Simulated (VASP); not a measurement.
# NaF (Villiaumite): NMR shieldings, part 2 of 3

Aim: NMR shielding tensors and field gradients of NaF (Villiaumite). The cell is of the rock-salt type, one of the forms listed for this formula. The start is a cell from a database of measured crystal structures.

VASP 6.6.1, plane waves and PAW; the level of theory is named at each step.

So far. Step 2 (Ground state): The cell has a gap of 6.28 eV on this mesh.

## (3) Shielding tensors

This step: chemical shifts by linear response (GIPAW), PBE; plane waves and PAW (Na_pv, F) (VASP 6.6.1).

LCHIMAG computes the induced currents by linear response. It needs tightly converged orbitals and a cutoff well above the default; LEFG adds the field gradients at no cost.

Contents of INCAR:

```
SYSTEM = NaF
PREC = Accurate
ENCUT = 560
EDIFF = 1E-09
NELM = 100
ISMEAR = 0
SIGMA = 0.01
LREAL = .FALSE.
ALGO = Normal
GGA = PE
NBANDS = 13
LWAVE = .FALSE.
LCHARG = .FALSE.
KPAR = 2
LCHIMAG = .TRUE.
LEFG = .TRUE.
DQ = 0.001
ICHIBARE = 1
LNMR_SYM_RED = .TRUE.
```

Contents of POSCAR:

```
NaF
1.0
    0.0000000000      2.3200000000      2.3200000000
    2.3200000000      0.0000000000      2.3200000000
    2.3200000000      2.3200000000      0.0000000000
Na F
1 1
Direct
    0.0000000000      0.0000000000      0.0000000000
    0.5000000000      0.5000000000      0.5000000000
```

Contents of KPOINTS:

```
Automatic mesh
0
Gamma
8 8 8
0 0 0
```

Potentials, in the order of the species: Na_pv and F (PBE family, release 64).

On the command line:

```sh
> mpirun -np 2 vasp_std
```

Log:

```text
[... set-up lines as in an earlier step ...]
 entering main loop
       N       E                     dE             d eps       ncg     rms          rms(c)
DAV:   1     0.112412832042E+03    0.11241E+03   -0.83114E+03   762   0.138E+03
DAV:   2    -0.335392339205E+01   -0.11577E+03   -0.10621E+03   799   0.360E+02
DAV:   3    -0.940300850662E+01   -0.60491E+01   -0.60267E+01   914   0.779E+01
DAV:   4    -0.945840905548E+01   -0.55401E-01   -0.55395E-01   834   0.775E+00
DAV:   5    -0.945899594729E+01   -0.58689E-03   -0.58689E-03   949   0.805E-01    0.542E+00
DAV:   6    -0.857183873517E+01    0.88716E+00   -0.32819E+00   897   0.160E+01    0.183E+00
DAV:   7    -0.856135586012E+01    0.10483E-01   -0.28391E-02   764   0.217E+00    0.105E+00
DAV:   8    -0.856270191668E+01   -0.13461E-02   -0.29299E-02   769   0.367E+00    0.142E-01
DAV:   9    -0.856342377944E+01   -0.72186E-03   -0.41276E-03   894   0.620E-01    0.117E-01
DAV:  10    -0.856332475968E+01    0.99020E-04   -0.70973E-04   784   0.320E-01    0.138E-02
DAV:  11    -0.856332295729E+01    0.18024E-05   -0.23955E-05   869   0.757E-02    0.274E-03
DAV:  12    -0.856332326932E+01   -0.31202E-06   -0.14015E-06   819   0.154E-02    0.215E-03
DAV:  13    -0.856332303952E+01    0.22980E-06   -0.35827E-07   794   0.561E-03    0.597E-04
DAV:  14    -0.856332298511E+01    0.54408E-07   -0.30882E-08   938   0.264E-03    0.352E-05
DAV:  15    -0.856332300019E+01   -0.15082E-07   -0.18967E-09   801   0.394E-04    0.544E-05
DAV:  16    -0.856332300066E+01   -0.46430E-09   -0.12557E-10   477   0.102E-04
ion   1
     0.0000000     0.0000000    -0.0000000    -0.0000000    -0.0000000     0.0000000
     0.0000330     0.0000000    -0.0000000    -0.0000000    -0.0000000     0.0000000
     0.0000455     0.0000000    -0.0000000    -0.0000000    -0.0000000     0.0000000
     0.0000627     0.0000000    -0.0000000    -0.0000000    -0.0000000     0.0000000
     0.0000863     0.0000000    -0.0000000    -0.0000000    -0.0000000     0.0000000

     0.0000000     0.0000000    -0.0000000    -0.0000000     0.0000000     0.0000000
     0.0000330     0.0000000    -0.0000000    -0.0000000     0.0000000     0.0000000
     0.0000455     0.0000000    -0.0000000    -0.0000000     0.0000000     0.0000000
     0.0000627     0.0000000    -0.0000000    -0.0000000     0.0000000     0.0000000
     0.0000863     0.0000000    -0.0000000    -0.0000000     0.0000000     0.0000000

ion   2
     0.0000000     0.0000000    -0.0000000    -0.0000000    -0.0000000    -0.0000000
     0.0000310     0.0000000    -0.0000000    -0.0000000    -0.0000000    -0.0000000
     0.0000427     0.0000000    -0.0000000    -0.0000000    -0.0000000    -0.0000000
     0.0000588     0.0000000    -0.0000000    -0.0000000    -0.0000000    -0.0000000
     0.0000810     0.0000000    -0.0000000    -0.0000000    -0.0000000    -0.0000000

     0.0000000     0.0000000    -0.0000000    -0.0000000    -0.0000000    -0.0000000
     0.0000310     0.0000000    -0.0000000    -0.0000000    -0.0000000    -0.0000000
     0.0000427     0.0000000    -0.0000000    -0.0000000    -0.0000000    -0.0000000
     0.0000588     0.0000000    -0.0000000    -0.0000000    -0.0000000    -0.0000000
     0.0000810     0.0000000    -0.0000000    -0.0000000    -0.0000000    -0.0000000

   1 F= -.85633230E+01 E0= -.85633230E+01  d E =-.399723E-14
DAV:   1    -0.185147327538E+03   -0.18515E+03    0.00000E+00     0   0.000E+00
DAV:   2    -0.185147327538E+03    0.00000E+00    0.00000E+00     0   0.000E+00
BDIR= 1  IDIR= 2  IQ= -1
DAV:   1    -0.370292480264E+03   -0.37029E+03   -0.11257E-02   894   0.897E-01
DAV:   2    -0.370292520581E+03   -0.40317E-04   -0.40317E-04   829   0.176E-01
DAV:   3    -0.370292520787E+03   -0.20684E-06   -0.20692E-06   914   0.149E-02
DAV:   4    -0.370292520790E+03   -0.28563E-08   -0.28318E-08   824   0.172E-03
DAV:   5    -0.370292520790E+03   -0.67473E-10   -0.56279E-10   752   0.210E-04
       N       E                     dE             d eps       ncg     rms
RMM:   1    -0.379369761135E+02   -0.37937E+02   -0.20708E+02  1361   0.857E+01
RMM:   2    -0.387696114796E+02   -0.83264E+00   -0.32467E+00  1452   0.139E+01
RMM:   3    -0.388377881830E+02   -0.68177E-01   -0.35418E-01  1518   0.471E+00
RMM:   4    -0.388418229857E+02   -0.40348E-02   -0.13388E-02  1545   0.842E-01
RMM:   5    -0.388420706189E+02   -0.24763E-03   -0.61663E-04  1502   0.146E-01
RMM:   6    -0.388420920145E+02   -0.21396E-04   -0.66846E-05  1539   0.439E-02
RMM:   7    -0.388420945149E+02   -0.25004E-05   -0.61284E-06  1481   0.937E-03
RMM:   8    -0.388420947429E+02   -0.22797E-06   -0.58472E-07  1437   0.265E-03
RMM:   9    -0.388420947667E+02   -0.23822E-07   -0.58805E-08  1256   0.737E-04
RMM:  10    -0.388420947695E+02   -0.28570E-08   -0.67133E-09  1053   0.217E-04
RMM:  11    -0.388420947699E+02   -0.37245E-09   -0.85970E-10   924   0.853E-05
BDIR= 1  IDIR= 2  IQ=  0
DAV:   1    -0.370294649538E+03   -0.37029E+03   -0.76582E-12   417   0.224E-05
DAV:   2    -0.370294649538E+03   -0.72816E-10   -0.51213E-13   412   0.673E-06
       N       E                     dE             d eps       ncg     rms
RMM:   1    -0.379442598308E+02   -0.37944E+02   -0.20701E+02  1361   0.857E+01
RMM:   2    -0.387782621045E+02   -0.83400E+00   -0.32529E+00  1444   0.139E+01
RMM:   3    -0.388465803598E+02   -0.68318E-01   -0.35419E-01  1519   0.470E+00
RMM:   4    -0.388505841327E+02   -0.40038E-02   -0.13126E-02  1529   0.824E-01
RMM:   5    -0.388508275278E+02   -0.24340E-03   -0.61263E-04  1481   0.145E-01
RMM:   6    -0.388508486196E+02   -0.21092E-04   -0.65355E-05  1508   0.433E-02
RMM:   7    -0.388508512242E+02   -0.26047E-05   -0.61288E-06  1469   0.943E-03
RMM:   8    -0.388508514528E+02   -0.22855E-06   -0.60245E-07  1390   0.266E-03
RMM:   9    -0.388508514769E+02   -0.24090E-07   -0.57592E-08  1231   0.730E-04
RMM:  10    -0.388508514797E+02   -0.28071E-08   -0.67111E-09  1043   0.216E-04
RMM:  11    -0.388508514801E+02   -0.36515E-09   -0.83748E-10   928   0.844E-05
BDIR= 1  IDIR= 2  IQ=  1
DAV:   1    -0.370296769109E+03   -0.37030E+03   -0.11256E-02   904   0.897E-01
DAV:   2    -0.370296809487E+03   -0.40378E-04   -0.40378E-04   819   0.176E-01
DAV:   3    -0.370296809698E+03   -0.21099E-06   -0.21095E-06   929   0.151E-02
DAV:   4    -0.370296809701E+03   -0.28829E-08   -0.29742E-08   829   0.176E-03
DAV:   5    -0.370296809701E+03   -0.12005E-09   -0.61493E-10   767   0.216E-04
       N       E                     dE             d eps       ncg     rms
RMM:   1    -0.379514149775E+02   -0.37951E+02   -0.20695E+02  1361   0.857E+01
RMM:   2    -0.387867115178E+02   -0.83530E+00   -0.32584E+00  1452   0.139E+01
[...]
N       E                     dE             d eps       ncg     rms
RMM:   1    -0.393416566100E+02   -0.39342E+02   -0.19818E+02  1395   0.872E+01
RMM:   2    -0.403534630788E+02   -0.10118E+01   -0.42389E+00  1490   0.143E+01
RMM:   3    -0.404377627167E+02   -0.84300E-01   -0.40431E-01  1550   0.517E+00
RMM:   4    -0.404427292011E+02   -0.49665E-02   -0.19961E-02  1604   0.111E+00
RMM:   5    -0.404430789757E+02   -0.34977E-03   -0.82408E-04  1568   0.181E-01
RMM:   6    -0.404431078050E+02   -0.28829E-04   -0.92429E-05  1570   0.454E-02
RMM:   7    -0.404431112917E+02   -0.34867E-05   -0.75178E-06  1564   0.112E-02
RMM:   8    -0.404431116483E+02   -0.35656E-06   -0.98976E-07  1556   0.321E-03
RMM:   9    -0.404431116979E+02   -0.49646E-07   -0.11120E-07  1359   0.924E-04
RMM:  10    -0.404431117037E+02   -0.58056E-08   -0.15609E-08  1204   0.304E-04
RMM:  11    -0.404431117046E+02   -0.84344E-09   -0.19136E-09  1042   0.110E-04
BDIR= 3  IDIR= 1  IQ=  0
DAV:   1    -0.370294649538E+03   -0.37029E+03   -0.79588E-12   417   0.224E-05
DAV:   2    -0.370294649538E+03   -0.25352E-10   -0.76385E-13   412   0.673E-06
       N       E                     dE             d eps       ncg     rms
RMM:   1    -0.393443726732E+02   -0.39344E+02   -0.19827E+02  1395   0.872E+01
RMM:   2    -0.403568509961E+02   -0.10125E+01   -0.42432E+00  1481   0.143E+01
RMM:   3    -0.404411130998E+02   -0.84262E-01   -0.40400E-01  1540   0.515E+00
RMM:   4    -0.404460709315E+02   -0.49578E-02   -0.19921E-02  1576   0.110E+00
RMM:   5    -0.404464199457E+02   -0.34901E-03   -0.82356E-04  1538   0.180E-01
RMM:   6    -0.404464486331E+02   -0.28687E-04   -0.91747E-05  1550   0.452E-02
RMM:   7    -0.404464521079E+02   -0.34747E-05   -0.75086E-06  1533   0.111E-02
RMM:   8    -0.404464524628E+02   -0.35494E-06   -0.98450E-07  1502   0.318E-03
RMM:   9    -0.404464525122E+02   -0.49354E-07   -0.11051E-07  1302   0.911E-04
RMM:  10    -0.404464525179E+02   -0.57387E-08   -0.15429E-08  1151   0.302E-04
RMM:  11    -0.404464525187E+02   -0.83192E-09   -0.18861E-09  1013   0.110E-04
BDIR= 3  IDIR= 1  IQ=  1
DAV:   1    -0.370295067836E+03   -0.37030E+03   -0.11288E-02   889   0.891E-01
DAV:   2    -0.370295111526E+03   -0.43690E-04   -0.43690E-04   834   0.176E-01
DAV:   3    -0.370295111766E+03   -0.24045E-06   -0.24043E-06   914   0.150E-02
DAV:   4    -0.370295111770E+03   -0.35066E-08   -0.35244E-08   824   0.176E-03
DAV:   5    -0.370295111770E+03   -0.79183E-10   -0.71542E-10   786   0.226E-04
       N       E                     dE             d eps       ncg     rms
RMM:   1    -0.393468794553E+02   -0.39347E+02   -0.19833E+02  1395   0.872E+01
RMM:   2    -0.403597894569E+02   -0.10129E+01   -0.42456E+00  1491   0.143E+01
RMM:   3    -0.404441762423E+02   -0.84387E-01   -0.40391E-01  1551   0.515E+00
RMM:   4    -0.404491351624E+02   -0.49589E-02   -0.19955E-02  1609   0.111E+00
RMM:   5    -0.404494838450E+02   -0.34868E-03   -0.82352E-04  1571   0.180E-01
RMM:   6    -0.404495124488E+02   -0.28604E-04   -0.91391E-05  1568   0.453E-02
RMM:   7    -0.404495159165E+02   -0.34677E-05   -0.75064E-06  1562   0.111E-02
RMM:   8    -0.404495162703E+02   -0.35383E-06   -0.98124E-07  1549   0.321E-03
RMM:   9    -0.404495163195E+02   -0.49124E-07   -0.11003E-07  1353   0.919E-04
RMM:  10    -0.404495163251E+02   -0.56809E-08   -0.15274E-08  1194   0.303E-04
RMM:  11    -0.404495163260E+02   -0.82155E-09   -0.18607E-09  1051   0.109E-04
BDIR= 3  IDIR= 2  IQ= -1
DAV:   1    -0.370292480264E+03   -0.37029E+03   -0.11257E-02   894   0.897E-01
DAV:   2    -0.370292520581E+03   -0.40317E-04   -0.40317E-04   829   0.176E-01
DAV:   3    -0.370292520787E+03   -0.20692E-06   -0.20692E-06   914   0.149E-02
DAV:   4    -0.370292520790E+03   -0.28468E-08   -0.28318E-08   824   0.172E-03
DAV:   5    -0.370292520790E+03    0.11937E-10   -0.56268E-10   752   0.210E-04
       N       E                     dE             d eps       ncg     rms
RMM:   1    -0.397224263178E+02   -0.39722E+02   -0.22561E+02  1371   0.872E+01
RMM:   2    -0.407426079260E+02   -0.10202E+01   -0.42847E+00  1456   0.146E+01
RMM:   3    -0.408282667098E+02   -0.85659E-01   -0.44591E-01  1519   0.532E+00
RMM:   4    -0.408329725734E+02   -0.47059E-02   -0.18112E-02  1574   0.992E-01
RMM:   5    -0.408332822609E+02   -0.30969E-03   -0.82619E-04  1513   0.175E-01
RMM:   6    -0.408333082932E+02   -0.26032E-04   -0.86531E-05  1540   0.479E-02
RMM:   7    -0.408333114194E+02   -0.31263E-05   -0.68834E-06  1530   0.112E-02
RMM:   8    -0.408333117288E+02   -0.30935E-06   -0.83661E-07  1488   0.313E-03
RMM:   9    -0.408333117710E+02   -0.42225E-07   -0.96538E-08  1298   0.857E-04
RMM:  10    -0.408333117760E+02   -0.49700E-08   -0.13004E-08  1140   0.281E-04
RMM:  11    -0.408333117767E+02   -0.71309E-09   -0.16547E-09   982   0.100E-04
BDIR= 3  IDIR= 2  IQ=  0
DAV:   1    -0.370294649538E+03   -0.37029E+03   -0.77436E-12   417   0.224E-05
DAV:   2    -0.370294649538E+03   -0.87937E-10   -0.38780E-13   412   0.673E-06
       N       E                     dE             d eps       ncg     rms
RMM:   1    -0.397145190266E+02   -0.39715E+02   -0.22557E+02  1371   0.872E+01
RMM:   2    -0.407331225262E+02   -0.10186E+01   -0.42745E+00  1443   0.146E+01
RMM:   3    -0.408185406871E+02   -0.85418E-01   -0.44548E-01  1509   0.532E+00
RMM:   4    -0.408232274660E+02   -0.46868E-02   -0.17931E-02  1536   0.975E-01
RMM:   5    -0.408235357570E+02   -0.30829E-03   -0.82413E-04  1482   0.174E-01
RMM:   6    -0.408235618517E+02   -0.26095E-04   -0.86772E-05  1524   0.479E-02
RMM:   7    -0.408235649821E+02   -0.31304E-05   -0.68861E-06  1494   0.112E-02
RMM:   8    -0.408235652927E+02   -0.31066E-06   -0.84073E-07  1433   0.312E-03
RMM:   9    -0.408235653352E+02   -0.42472E-07   -0.97104E-08  1258   0.856E-04
RMM:  10    -0.408235653402E+02   -0.50337E-08   -0.13174E-08  1094   0.281E-04
RMM:  11    -0.408235653410E+02   -0.72414E-09   -0.16822E-09   951   0.101E-04
BDIR= 3  IDIR= 2  IQ=  1
DAV:   1    -0.370296769109E+03   -0.37030E+03   -0.11256E-02   904   0.897E-01
DAV:   2    -0.370296809487E+03   -0.40378E-04   -0.40378E-04   819   0.176E-01
DAV:   3    -0.370296809698E+03   -0.21097E-06   -0.21095E-06   929   0.151E-02
DAV:   4    -0.370296809701E+03   -0.29739E-08   -0.29742E-08   829   0.176E-03
DAV:   5    -0.370296809701E+03   -0.98908E-11   -0.61512E-10   767   0.216E-04
       N       E                     dE             d eps       ncg     rms
RMM:   1    -0.397064130937E+02   -0.39706E+02   -0.22550E+02  1371   0.872E+01
RMM:   2    -0.407231975097E+02   -0.10168E+01   -0.42627E+00  1454   0.146E+01
RMM:   3    -0.408085147440E+02   -0.85317E-01   -0.44514E-01  1517   0.534E+00
RMM:   4    -0.408132006956E+02   -0.46860E-02   -0.17929E-02  1570   0.977E-01
RMM:   5    -0.408135090083E+02   -0.30831E-03   -0.82273E-04  1507   0.174E-01
RMM:   6    -0.408135352186E+02   -0.26210E-04   -0.87296E-05  1545   0.481E-02
RMM:   7    -0.408135383581E+02   -0.31395E-05   -0.68927E-06  1526   0.113E-02
RMM:   8    -0.408135386704E+02   -0.31231E-06   -0.84558E-07  1497   0.314E-03
RMM:   9    -0.408135387132E+02   -0.42842E-07   -0.98236E-08  1303   0.874E-04
RMM:  10    -0.408135387183E+02   -0.51156E-08   -0.13374E-08  1145   0.283E-04
RMM:  11    -0.408135387191E+02   -0.73653E-09   -0.17138E-09   985   0.101E-04
       N       E                     dE             d eps       ncg     rms
RLQ:   1    -0.116411997127E+01   -0.11641E+01   -0.51966E+01   941   0.887E+01
RLQ:   2    -0.118142210422E+01   -0.17302E-01   -0.60164E-02  1175   0.111E+00
RLQ:   3    -0.118283550162E+01   -0.14134E-02   -0.23177E-03  1199   0.257E-01
RLQ:   4    -0.118293694176E+01   -0.10144E-03   -0.30478E-04  1205   0.460E-02
RLQ:   5    -0.118294552996E+01   -0.85882E-05   -0.91869E-06  1187   0.995E-03
RLQ:   6    -0.118294599116E+01   -0.46120E-06   -0.15177E-06   980   0.249E-03
RLQ:   7    -0.118294604634E+01   -0.55179E-07   -0.61459E-08   834   0.630E-04
RLQ:   8    -0.118294604936E+01   -0.30232E-08   -0.98299E-09   677   0.182E-04
RLQ:   9    -0.118294604973E+01   -0.37184E-09   -0.47473E-10   600   0.713E-05
```

Run time: 2.6 min. Hardware: 2 MPI ranks of Intel Xeon 6975P-C (Granite Rapids), shared host; peak memory 0.36 GiB.

From OUTCAR (step 3):

```text
The static configuration has the point symmetry O_h .

 Found     29 irreducible k-points:

   k-points           NKPTS =     29   k-points in BZ     NKDIM =     29   number of bands    NBANDS=     13

   dimension x,y,z NGX =    28 NGY =   28 NGZ =   28
   dimension x,y,z NGXF=    56 NGYF=   56 NGZF=   56

   ENCUT  =  560.0 eV  41.16 Ry    6.42 a.u.   6.33  6.33  6.33*2*pi/ulx,y,z

   NELECT =      14.0000    total number of electrons

  Total        0.2855079      0.2855079      0.2855079     -0.0000000      0.0000000      0.0000000
  in kB       18.3161734     18.3161734     18.3161734     -0.0000000      0.0000000      0.0000000
  external PRESSURE =      18.3161734 kB  Pullay stress =       0.0000000 kB

  energy-cutoff  :      560.00
  volume of cell :       24.97
      direct lattice vectors                 reciprocal lattice vectors
     0.000000000  2.320000000  2.320000000    -0.215517241  0.215517241  0.215517241
     2.320000000  0.000000000  2.320000000     0.215517241 -0.215517241  0.215517241
     2.320000000  2.320000000  0.000000000     0.215517241  0.215517241 -0.215517241

 POSITION                                       TOTAL-FORCE (eV/Angst)
 -----------------------------------------------------------------------------------
      0.00000      0.00000      0.00000        -0.000000     -0.000000      0.000000
      2.32000      2.32000      2.32000         0.000000      0.000000     -0.000000
 -----------------------------------------------------------------------------------
    total drift:                                0.000000      0.000000      0.000000

 Electric field gradients after diagonalization (V/A^2)
 (convention: |V_zz| > |V_xx| > |V_yy|)
----------------------------------------------------------------------
 ion       V_xx      V_yy      V_zz     asymmetry (V_yy - V_xx)/ V_zz
----------------------------------------------------------------------
   1       0.002     0.002    -0.004       0.000
   2      -0.002    -0.002     0.003       0.000
----------------------------------------------------------------------

  ORBITAL MAGNETIC SUSCEPTIBILITY, excluding core contribution
 -------------------------------------------------------------
  Approximate magnetic susceptibility, pGv (10^-6 cm^3/mole)
     1        -10.109056          0.000000          0.000000
     2         -0.000000        -10.109056         -0.000000
     3         -0.000000         -0.000000        -10.109056
 -------------------------------------------------------------
  Approximate magnetic susceptibility, vGv (10^-6 cm^3/mole)
     1        -10.800310         -0.000000         -0.000000
     2          0.000000        -10.800310          0.000000
     3         -0.000000          0.000000        -10.800310

  CSA tensor (J. Mason, Solid State Nucl. Magn. Reson. 2, 285 (1993))
  for chemical shielding  (including the isotropic core contribution)

  BDIR labels direction of applied magnetic field (i.e. B0)
  For BDIR==1, B0 along x-axis, etc.
  Induced field listed along cartesian directions for each BDIR
 ------------------------------------------------------------------------------------------
                 EXCLUDING G=0 CONTRIBUTION              INCLUDING G=0 CONTRIBUTION
 ------------------------------------------------------------------------------------------
  ion  BDIR            X           Y           Z                X           Y           Z
          (   iso_shield        span        skew ) (   iso_shield        span        skew )
 ------------------------------------------------------------------------------------------
    1     1     537.8095      0.0000      0.0000         544.1588      0.0000      0.0000
          2       0.0000    537.8095      0.0000           0.0000    544.1588      0.0000
          3      -0.0000      0.0000    537.8095          -0.0000      0.0000    544.1588
          (     537.8095      0.0000      0.0000 ) (     544.1588      0.0000      0.0000 )

    2     1     385.3000     -0.0000      0.0000         391.6492     -0.0000      0.0000
          2       0.0000    385.3000      0.0000           0.0000    391.6492      0.0000
          3      -0.0000     -0.0000    385.3000          -0.0000     -0.0000    391.6492
          (     385.3000      0.0000      0.0000 ) (     391.6492      0.0000      0.0000 )
 ------------------------------------------------------------------------------------------

[... 3 parts as in an earlier step ...]

[... 2 further parts left out ...]
```

Numbers from this step:

```
Fermi energy : -2.054 eV
pressure     : 1.832 GPa
```

Valence and core; the G = 0 term is that of a spherical sample. NMR shielding, by row:

| atom | isotropic shielding (ppm) | span (ppm) | skew | isotropic shielding without the G = 0 term (ppm) |
| --- | --- | --- | --- | --- |
| Na1 | 544.2 | 0 | - | 537.8 |
| F2 | 391.6 | 0 | - | 385.3 |

Electric field gradients, by row:

| atom | Vxx (V/Å²) | Vyy (V/Å²) | Vzz (V/Å²) | asymmetry |
| --- | --- | --- | --- | --- |
| Na1 | 0.002 | 0.002 | -0.004 | - |
| F2 | -0.002 | -0.002 | 0.003 | - |

[end of part 2 of 3]

[Lines on the potential files, build, host, timing and source positions are cut from VASP's logs without a mark.]

[Logs are printed without paths, hosts, clocks, repeated set-up lines and the standing remarks that a program may print on its own settings, such as how far it seeks lower states.]

[Hosts, paths, dates, database ids (printed as entryN), source tags and the programs' standing remarks are cut or masked in the printed files.]
